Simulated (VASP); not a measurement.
Si: single point with r2SCAN

Crystal: Si.

```
Si
1.0
     2.62054    0.00000    0.00000
    -1.31027    2.26946    0.00000
     0.00000    0.00000    2.46635
Si
1
Direct
  0.00000 0.00000 0.00000
```

This isn't the form of Si at room conditions, which is diamond.

| Quantity | Value |
| --- | --- |
| Program | VASP 6.6.1 |
| Task | single point |
| Functional | r2SCAN |
| Potentials or basis | VASP PAW PBE potentials, release 64 (Si) |
| Cutoff | 520 eV |
| k mesh | 6 × 6 × 8 |
| Occupations | gaussian, width 0.1 eV |
| Spin | no spin polarisation |

```yaml
Pressure: 1.0 GPa
Band_gap_on_the_k_mesh: none (metal or under the smearing width)
```

Stress tensor (GPa, compression positive):
```
-1.94  0.00  0.00
 0.00 -1.94  0.00
 0.00  0.00  6.79
```

Levels at points of the mesh, in eV from the Fermi level:
| k point | band 1 | band 2 | band 3 | band 4 | band 5 | band 6 | band 7 |
| --- | --- | --- | --- | --- | --- | --- | --- |
| (0.00, 0.00, 0.00) | -15.41 | 7.39 | 7.94 | 10.58 | 10.58 | 12.52 | 12.52 |
| (0.50, 0.00, 0.00) | -8.48 | -7.71 | 5.01 | 6.38 | 13.23 | 15.47 | 17.82 |
| (0.00, 0.00, 0.50) | -10.26 | -8.07 | 14.57 | 14.57 | 15.40 | 15.40 | 16.93 |
| (0.50, 0.00, 0.50) | -3.72 | -2.78 | -2.34 | 1.26 | 8.96 | 12.64 | 12.77 |

Run time: 9.8 s on 1 thread of Intel(R) Xeon(R) Platinum 8488C (Sapphire Rapids), with other jobs on the host, peak memory 0.11 GiB.

Caveat: the k mesh is coarse (spacing up to 0.46 Å⁻¹), so the values aren't converged; the PAW data sets were made with another functional, which shifts forces and pressure a little.
